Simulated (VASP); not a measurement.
# ZnSe, energy along a vibration (SMASS = -2): which settings are enough?

ZnSe, F-43m (no. 216), atoms displaced along the mode, 2 atoms in the cell. PBEsol, energy along a line of displacements; PAW potentials Se, Zn (PBE set). VASP 6.6.1.

Wanted: harmonic frequency within 1 %.

Space group without the displacement: F-43m (no. 216); Mode: optical mode at Gamma along [111].

POSCAR of the starting run:
```
ZnSe
1.0
    0.0000000000      2.8338000000      2.8338000000
    2.8338000000      0.0000000000      2.8338000000
    2.8338000000      2.8338000000      0.0000000000
Se Zn
1 1
Direct
    0.2463089045      0.2463089045      0.2463089045
    0.0044583895      0.0044583895      0.0044583895

    0.0052299133   0.0052299133   0.0052299133
   -0.0063170921  -0.0063170921  -0.0063170921
```

The series start from k mesh: 5 × 5 × 5; Cutoff (eV): 360; Step along the mode (Å): 0.02; Extrapolation between steps (IWAVPR): 11. Each series keeps the choices made before it, and each single choice may use up half of a tolerance.

## k mesh

| k mesh | Harmonic frequency (THz) | Time (s) |
|---|---|---|
| 2 × 2 × 2 | 6.092 | 31 |
| 3 × 3 × 3 | 6.107 | 40 |
| 4 × 4 × 4 | 6.113 | 61 |
| 5 × 5 × 5 | 6.115 | 74 |
| 6 × 6 × 6 | 6.116 | 128 |
| 7 × 7 × 7 (reference) | 6.117 | 154 |

Chosen: 2 × 2 × 2, the loosest value from which every tighter one stays within half of the tolerance.

## Cutoff (eV)

| Cutoff (eV) | Harmonic frequency (THz) | Time (s) |
|---|---|---|
| 200 | 6.275 | 12 |
| 240 | 6.064 | 24 |
| 280 | 6.07 | 16 |
| 320 | 6.072 | 16 |
| 360 | 6.092 | 31 |
| 420 (reference) | 6.095 | 24 |

Chosen: 280.

## Extrapolation between steps (IWAVPR)

| Extrapolation between steps (IWAVPR) | Harmonic frequency (THz) | Time (s) |
|---|---|---|
| 11 | 6.075 | 21 |
| 12 | 6.075 | 15 |
| 0 | 6.075 | 20 |

Chosen: 11; no other choice that stays within half of the tolerance saves 30 % of the time.

Also changed on the way: Step along the mode (Å): 0.08.

## All choices together

| Input | Harmonic frequency (THz) | Time (s) |
|---|---|---|
| defaults on a coarse mesh (naive) | 6.051 | 4.2 |
| chosen settings | 6.075 | 21 |
| reference settings throughout | 6.128 | 149 |

The tolerance is met.

## The input

INCAR:
```
ALGO = Normal
EDIFF = 1E-7
ENCUT = 280
GGA = PS
IBRION = 0
ISMEAR = 0
ISYM = 0
IWAVPR = 11
KPAR = 2
LASPH = T
LCHARG = F
LREAL = F
LWAVE = F
NELMIN = 4
NSW = 9
POTIM = 1
PREC = Accurate
SIGMA = 0.03
SMASS = -2
```

KPOINTS:
```
Automatic mesh
0
Gamma
  2 2 2
  0 0 0
```

POSCAR:
```
ZnSe
1.0
    0.0000000000      2.8338000000      2.8338000000
    2.8338000000      0.0000000000      2.8338000000
    2.8338000000      2.8338000000      0.0000000000
Se Zn
1 1
Direct
    0.2352356178      0.2352356178      0.2352356178
    0.0178335581      0.0178335581      0.0178335581

    0.0209196531   0.0209196531   0.0209196531
   -0.0252683684  -0.0252683684  -0.0252683684
```

Commands:
```
cat potpaw_PBE.64/Se/POTCAR potpaw_PBE.64/Zn/POTCAR > POTCAR
mpirun -np 2 vasp_std > vasp.out
```

The chosen input took VASP 6.6.1 21 s on 2 cores (Intel Xeon Platinum 8259CL @ 2.50GHz (Skylake/Cascade Lake)), a shared host.

## An input that fails: electronic threshold far too loose

It runs to its end, but against the unchanged starting input it is off by 3.8 % in the harmonic frequency.

Changes against the starting input:
```
- EDIFF = 1e-07
- NELMIN = 4
+ EDIFF = 0.1
```
